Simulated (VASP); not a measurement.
# Mg2Au (Pnma) in VASP: single point with r2SCAN

Aim: the single point of Mg2Au with r2SCAN.

Everything below comes from runs of VASP 6.6.1. Logs are shortened: lines on timing, memory, paths and dates and some standing lists are left out, and cuts for length are marked.

**1. The cell of the first run**

The structure is orthorhombic, space group Pnma (No. 62). Conventional cell: a = 5.995 Å, b = 4.429 Å, c = 8.396 Å, α = 90.00°, β = 90.00°, γ = 90.00°. Within 3.6 Å of Mg (site symmetry m) lie 5 Au at 2.72 to 3.32 Å and 8 Mg at 3.04 to 3.23 Å. Mg (site symmetry m) has 5 Au at 2.82 to 3.04 Å and 8 Mg at 3.04 to 3.23 Å within 3.7 Å. Within 3.6 Å of Au (site symmetry m) lie 10 Mg at 2.72 to 3.32 Å.

**2. Single point, r2SCAN**

The input, POSCAR:

```
Mg2Au
1.0
    5.9946601800      0.0000000000      0.0000000000
    0.0000000000      4.4292117500      0.0000000000
    0.0000000000      0.0000000000      8.3957275200
Mg Au
8 4
Direct
    0.8261977579      0.2500000000      0.0622796191
    0.6738022421      0.7500000000      0.5622796191
    0.3261977579      0.2500000000      0.4377203809
    0.1738022421      0.7500000000      0.9377203809
    0.4587374714      0.2500000000      0.7969243126
    0.0412625286      0.7500000000      0.2969243126
    0.9587374714      0.2500000000      0.7030756874
    0.5412625286      0.7500000000      0.2030756874
    0.2768121111      0.2500000000      0.1154684909
    0.2231878889      0.7500000000      0.6154684909
    0.7768121111      0.2500000000      0.3845315091
    0.7231878889      0.7500000000      0.8845315091
```

The input, INCAR.step1:

```
SYSTEM = Mg2Au
PREC = Accurate
ENCUT = 520
ISMEAR = -1
SIGMA = 0.1
LREAL = .False.
LASPH = .True.
NELM = 100
NBANDS = 42
GGA = PE
ALGO = Normal
EDIFF = 1E-4
LWAVE = .True.
LCHARG = .False.
```

The input, INCAR.step2:

```
SYSTEM = Mg2Au
PREC = Accurate
ENCUT = 520
EDIFF = 1E-6
ISMEAR = -1
SIGMA = 0.1
LREAL = .False.
LASPH = .True.
NELM = 100
ALGO = Normal
ISIF = 2
LWAVE = .False.
LCHARG = .True.
METAGGA = R2SCAN
LMIXTAU = .True.
LELF = .True.
LVHAR = .True.
NBANDS = 42
ISTART = 1
```

The input, KPOINTS:

```
Automatic mesh
0
Gamma
  6 8 4
  0 0 0
```

Potentials or basis: VASP PAW PBE potentials, release 64 (Mg, Au).

Run with:

```console
cat potpaw_PBE.64/Mg/POTCAR potpaw_PBE.64/Au/POTCAR > POTCAR
cp INCAR.step1 INCAR
mpirun -np 1 vasp_std > vasp.out
cp INCAR.step2 INCAR
mpirun -np 1 vasp_std > vasp.out
```

OUTCAR:

```text
SYSTEM = Mg2Au
   PREC = Accurate
   ENCUT = 520
   EDIFF = 1E-6
   ISMEAR = -1
   LREAL = .False.
   LASPH = .True.
   NELM = 100
   ISIF = 2
   METAGGA = R2SCAN
   ISTART = 1

 ion  position               nearest neighbor table
   1  0.826  0.250  0.062-  11 2.72   9 2.74  12 2.74  12 2.74   8 3.04   8 3.04   7 3.12   5 3.13
                             4 3.22   4 3.22   6 3.23   6 3.23   9 3.32
   2  0.674  0.750  0.562-  12 2.72  10 2.74  11 2.74  11 2.74   7 3.04   7 3.04   8 3.12   6 3.13
                             3 3.22   3 3.22   5 3.23   5 3.23  10 3.32
   3  0.326  0.250  0.438-   9 2.72  11 2.74  10 2.74  10 2.74   6 3.04   6 3.04   5 3.12   7 3.13
                             2 3.22   2 3.22   8 3.23   8 3.23  11 3.32
   4  0.174  0.750  0.938-  10 2.72  12 2.74   9 2.74   9 2.74   5 3.04   5 3.04   6 3.12   8 3.13
                             1 3.22   1 3.22   7 3.23   7 3.23  12 3.32
   5  0.459  0.250  0.797-  12 2.82  12 2.82   9 2.89  10 3.04  10 3.04   4 3.04   4 3.04   7 3.10
                             7 3.10   3 3.12   1 3.13   2 3.23   2 3.23
   6  0.041  0.750  0.297-  11 2.82  11 2.82  10 2.89   9 3.04   9 3.04   3 3.04   3 3.04   8 3.10
                             8 3.10   4 3.12   2 3.13   1 3.23   1 3.23
   7  0.959  0.250  0.703-  10 2.82  10 2.82  11 2.89  12 3.04  12 3.04   2 3.04   2 3.04   5 3.10
                             5 3.10   1 3.12   3 3.13   4 3.23   4 3.23
   8  0.541  0.750  0.203-   9 2.82   9 2.82  12 2.89  11 3.04  11 3.04   1 3.04   1 3.04   6 3.10
                             6 3.10   2 3.12   4 3.13   3 3.23   3 3.23
   9  0.277  0.250  0.115-   3 2.72   1 2.74   4 2.74   4 2.74   8 2.82   8 2.82   5 2.89   6 3.04
                             6 3.04   1 3.32
  10  0.223  0.750  0.615-   4 2.72   2 2.74   3 2.74   3 2.74   7 2.82   7 2.82   6 2.89   5 3.04
                             5 3.04   2 3.32
  11  0.777  0.250  0.385-   1 2.72   3 2.74   2 2.74   2 2.74   6 2.82   6 2.82   7 2.89   8 3.04
                             8 3.04   3 3.32
  12  0.723  0.750  0.885-   2 2.72   4 2.74   1 2.74   1 2.74   5 2.82   5 2.82   8 2.89   7 3.04
                             7 3.04   4 3.32

  LATTYP: Found a simple orthorhombic cell.
 ALAT       =     4.4292117500
 B/A-ratio  =     1.3534372521
 C/A-ratio  =     1.8955353670

  Lattice vectors:

 A1 = (   0.0000000000,  -4.4292117500,   0.0000000000)
 A2 = (   5.9946601800,   0.0000000000,   0.0000000000)
 A3 = (   0.0000000000,   0.0000000000,   8.3957275200)

Analysis of symmetry for initial positions (statically):
=====================================================================
 Subroutine PRICEL returns:
 Original cell was already a primitive cell.

 Routine SETGRP: Setting up the symmetry group for a
 simple orthorhombic supercell.

 Subroutine GETGRP returns: Found  8 space group operations
 (whereof  2 operations were pure point group operations)
 out of a pool of  8 trial point group operations.

The static configuration has the point symmetry S_2 .
 The point group associated with its full space group is D_2h.

Analysis of symmetry for dynamics (positions and initial velocities):
=====================================================================
 Subroutine PRICEL returns:
 Original cell was already a primitive cell.

 Routine SETGRP: Setting up the symmetry group for a
 simple orthorhombic supercell.

 Subroutine GETGRP returns: Found  8 space group operations
 (whereof  2 operations were pure point group operations)
 out of a pool of  8 trial point group operations.

The dynamic configuration has the point symmetry S_2 .
 The point group associated with its full space group is D_2h.

 Subroutine INISYM returns: Found  8 space group operations
 (whereof  2 operations are pure point group operations),
 and found     1 'primitive' translations

----------------------------------------------------------------------------------------

                                     Primitive cell

  volume of cell :     222.9202

  direct lattice vectors                    reciprocal lattice vectors
     5.994660180  0.000000000  0.000000000     0.166815127  0.000000000  0.000000000
     0.000000000  4.429211750  0.000000000     0.000000000  0.225773807  0.000000000
     0.000000000  0.000000000  8.395727520     0.000000000  0.000000000  0.119108201

  length of vectors
     5.994660180  4.429211750  8.395727520     0.166815127  0.225773807  0.119108201

  position of ions in fractional coordinates (direct lattice)
     0.826197758  0.250000000  0.062279619
     0.673802242  0.750000000  0.562279619
     0.326197758  0.250000000  0.437720381
     0.173802242  0.750000000  0.937720381
     0.458737471  0.250000000  0.796924313
     0.041262529  0.750000000  0.296924313
     0.958737471  0.250000000  0.703075687
     0.541262529  0.750000000  0.203075687
     0.276812111  0.250000000  0.115468491
     0.223187889  0.750000000  0.615468491
     0.776812111  0.250000000  0.384531509
     0.723187889  0.750000000  0.884531509

  ion indices of the primitive-cell ions
   primitive index   ion index
                 1           1
                 2           2
                 3           3
                 4           4
                 5           5
                 6           6
                 7           7
                 8           8
                 9           9
                10          10
                11          11
                12          12

----------------------------------------------------------------------------------------

 KPOINTS: Automatic mesh

Automatic generation of k-mesh.
 Grid dimensions read from file:
 generate k-points for:    6    8    4

 Generating k-lattice:

  Cartesian coordinates                     Fractional coordinates (reciprocal lattice)
     0.027802521  0.000000000  0.000000000     0.166666667  0.000000000  0.000000000
     0.000000000  0.028221726  0.000000000     0.000000000  0.125000000  0.000000000
     0.000000000  0.000000000  0.029777050     0.000000000  0.000000000  0.250000000

  Length of vectors
     0.027802521  0.028221726  0.029777050

  Shift w.r.t. Gamma in fractional coordinates (k-lattice)
     0.000000000  0.000000000  0.000000000

 Subroutine IBZKPT returns following result:
 ===========================================

 Found     60 irreducible k-points:

 Following reciprocal coordinates:
            Coordinates               Weight
  0.000000  0.000000  0.000000      1.000000
  0.166667  0.000000  0.000000      2.000000
  0.333333  0.000000  0.000000      2.000000
  0.500000  0.000000  0.000000      1.000000
  0.000000  0.125000  0.000000      2.000000
  0.166667  0.125000  0.000000      4.000000
[... 16 lines left out ...]
  0.333333  0.000000  0.250000      4.000000
  0.500000  0.000000  0.250000      2.000000
 [... further k-points ...]
   k-points           NKPTS =     60   k-points in BZ     NKDIM =     60   number of bands    NBANDS=     42
   number of dos      NEDOS =    301   number of ions     NIONS =     12
   total plane-waves  NPLWV = 110592
   dimension x,y,z NGX =    48 NGY =   36 NGZ =   64
   dimension x,y,z NGXF=    96 NGYF=   72 NGZF=  128
   ions per type =               8   4
   NGX,Y,Z   is equivalent  to a cutoff of  13.31, 13.51, 12.67 a.u.
   NGXF,Y,Z  is equivalent  to a cutoff of  26.62, 27.02, 25.35 a.u.
 SYSTEM =  Mg2Au
   PREC   = accura    normal or accurate (medium, high low for compatibility)
   ISTART =      1    job   : 0-new  1-cont  2-samecut
   ICHARG =      0    charge: 1-file 2-atom 10-const
   ISPIN  =      1    spin polarized calculation?
   LNONCOLLINEAR =      F non collinear calculations
   LSORBIT =      F    spin-orbit coupling
   LASPH  =      T    aspherical Exc in radial PAW
   ENCUT  =  520.0 eV  38.22 Ry    6.18 a.u.  11.15  8.24 15.61*2*pi/ulx,y,z
   NELM   =    100;   NELMIN=  2; NELMDL=  0     # of ELM steps
   EDIFF  = 0.1E-05   stopping-criterion for ELM
   LREAL  =      F    real-space projection
   EDIFFG = 0.1E-04   stopping-criterion for IOM
   NSW    =      0    number of steps for IOM
   IBRION =     -1    ionic relax: 0-MD 1-quasi-New 2-CG
   NFREE  =      0    steps in history (QN), initial steepest desc. (CG)
   ISIF   =      2    stress and relaxation
   ISYM   =      2    0-nonsym 1-usesym 2-fastsym
   POTIM  = 0.5000    time-step for ionic-motion
   TEBEG  =    0.0;   TEEND  =   0.0 temperature during run
   PSTRESS=    0.0 pullay stress
   NELECT =      60.0000    total number of electrons
   NUPDOWN=      -1.0000    fix difference up-down
   EMIN   =  10.00;   EMAX   =-10.00  energy-range for DOS
   EFERMI =   0.00;   METHOD = LEGACY
   ISMEAR =    -1;   SIGMA  =   0.10  broadening in eV -4-tet -1-fermi 0-gaus
   EFERMI_NEDOS =   21; number of points for ismear=-14 and -15
   IALGO  =     38    algorithm
   IMIX   =      4    mixing-type and parameters
     AMIX     =   0.40;   BMIX     =  1.00
     AMIX_MAG =   1.60;   BMIX_MAG =  1.00
  volume/ion in A,a.u.               =      18.58       125.36
  Fermi-wavevector in a.u.,A,eV,Ry     =   1.057001  1.997443 15.201129  1.117251
  Thomas-Fermi vector in A             =   2.192258
   LORBIT       =      0    0 simple, 1 ext, 2 COOP (PROOUT), +10 PAW based schemes
   METAGGA = R2SCAN    functional components
   LHFCALC =     F    Hartree Fock is set to
   AEXX    =    0.0000 exact exchange contribution
   IVDW    =     0    specifies the selected vdW correction
   LEPSILON=     F    determine dielectric tensor
   LRPA    =     F    only Hartree local field effects (RPA)
 non-spin polarized calculation
  energy-cutoff  :      520.00
  volume of cell :      222.92
 maximum number of plane-waves:      6046
 NGX is ok and might be reduce to    48
   NGX = 23   NGY = 17   NGZ = 31

 number of electron      59.9999996 magnetization

 Free energy of the ion-electron system (eV)
  ---------------------------------------------------
  ext. energy  EPLUGINS =         0.00000000
  ---------------------------------------------------
  free energy    TOTEN  =      -241.92678954 eV

  energy without entropy =     -241.79733167  energy(sigma->0) =     -241.86206060

 E-fermi :   5.2791     XC(G=0): -10.8923

 val. band max:        5.2638391702   @ k =   0.0000   0.3750   0.0000
 cond. band min:       5.2832571719   @ k =   0.3333   0.1250   0.5000
 fundamental gap:      0.0194180017
 Fermi energy:         5.2791347880

 k-point     1 :       0.0000    0.0000    0.0000
  band No.  band energies     occupation
      1      -3.6120      2.00000
      2      -1.5330      2.00000
      3      -1.4078      2.00000
      4      -1.0327      2.00000
      5      -0.4607      2.00000
      6      -0.3703      2.00000
[... 34 lines left out ...]
     41      10.9535      0.00000
     42      11.4088      0.00000

 k-point     2 :       0.1667    0.0000    0.0000
  band No.  band energies     occupation
      1      -3.4809      2.00000
      2      -1.4984      2.00000
      3      -1.3870      2.00000
      4      -1.1908      2.00000
      5      -0.4272      2.00000
      6      -0.3650      2.00000
[... 979 lines left out ...]
     41      10.4058      0.00000
     42      10.4957      0.00000

 k-point    24 :       0.5000    0.0000    0.2500
  band No.  band energies     occupation
      1      -2.3559      2.00000
      2      -2.3559      2.00000
      3      -1.5556      2.00000
      4      -1.5556      2.00000
      5      -0.2867      2.00000
      6      -0.2867      2.00000
[... 34 lines left out ...]
     41      10.7004      0.00000
     42      10.7004      0.00000

 [... further k-points ...]

------------------------ aborting loop because EDIFF is reached ----------------------------------------

  FORCE on cell =-STRESS in cart. coord.  units (eV):
  Direction    XX          YY          ZZ          XY          YZ          ZX
  --------------------------------------------------------------------------------------
  -------------------------------------------------------------------------------------
  Total        1.1609201      1.4321391      1.3247786     -0.0000000      0.0000000      0.0000000
  in kB        8.3437939     10.2931055      9.5214821     -0.0000000      0.0000000      0.0000000
  external PRESSURE =       9.3861272 kB  Pullay stress =       0.0000000 kB

 VOLUME and BASIS-vectors are now :
 -----------------------------------------------------------------------------
  energy-cutoff  :      520.00
  volume of cell :      222.92
      direct lattice vectors                 reciprocal lattice vectors
     5.994660180  0.000000000  0.000000000     0.166815127  0.000000000  0.000000000
     0.000000000  4.429211750  0.000000000     0.000000000  0.225773807  0.000000000
     0.000000000  0.000000000  8.395727520     0.000000000  0.000000000  0.119108201

 POSITION                                       TOTAL-FORCE (eV/Angst)
 -----------------------------------------------------------------------------------
      4.95277      1.10730      0.52288        -0.005020      0.000000     -0.000018
      4.03922      3.32191      4.72075         0.005020      0.000000     -0.000018
      1.95544      1.10730      3.67498        -0.005020     -0.000000      0.000018
      1.04189      3.32191      7.87284         0.005020      0.000000      0.000018
      2.74998      1.10730      6.69076         0.007400      0.000000      0.007787
      0.24735      3.32191      2.49290        -0.007400     -0.000000      0.007787
      5.74731      1.10730      5.90283         0.007400      0.000000     -0.007787
      3.24468      3.32191      1.70497        -0.007400     -0.000000     -0.007787
      1.65939      1.10730      0.96944        -0.006625      0.000000     -0.007001
      1.33794      3.32191      5.16731         0.006625     -0.000000     -0.007001
      4.65672      1.10730      3.22842        -0.006625      0.000000      0.007001
      4.33527      3.32191      7.42629         0.006625     -0.000000      0.007001
 -----------------------------------------------------------------------------------
    total drift:                               -0.000000     -0.000000      0.000000

  FREE ENERGIE OF THE ION-ELECTRON SYSTEM (eV)
  ---------------------------------------------------
  free  energy   TOTEN  =      -241.9267895366 eV

  energy  without entropy=     -241.7973316674  energy(sigma->0) =     -241.86206060
```

It took 51 min on 1 thread of Oxide Virtual Turin-like, shared host; peak memory 0.63 GiB.

What came out:

| Property | Result |
| --- | --- |
| Free energy | -241.9268 eV |
| Pressure | 0.9 GPa |
| Largest force | 0.011 eV/Å |
| Band gap on the k mesh | zero (bands 30 and 31 overlap by 3.35 eV) |

Forces on the atoms (eV/Å):
```
Mg  -0.005  0.000  0.000
Mg   0.005  0.000  0.000
Mg  -0.005  0.000  0.000
Mg   0.005  0.000  0.000
Mg   0.007  0.000  0.008
Mg  -0.007  0.000  0.008
Mg   0.007  0.000 -0.008
Mg  -0.007  0.000 -0.008
Au  -0.007  0.000 -0.007
Au   0.007  0.000 -0.007
Au  -0.007  0.000  0.007
Au   0.007  0.000  0.007
```

Stress tensor (GPa, compression positive):
```
0.83 0.00 0.00
0.00 1.03 0.00
0.00 0.00 0.95
```

Caveat: the PAW data sets were made with another functional, which shifts forces and pressure a little; spin-orbit coupling is left out, which moves the levels of the heavy elements.
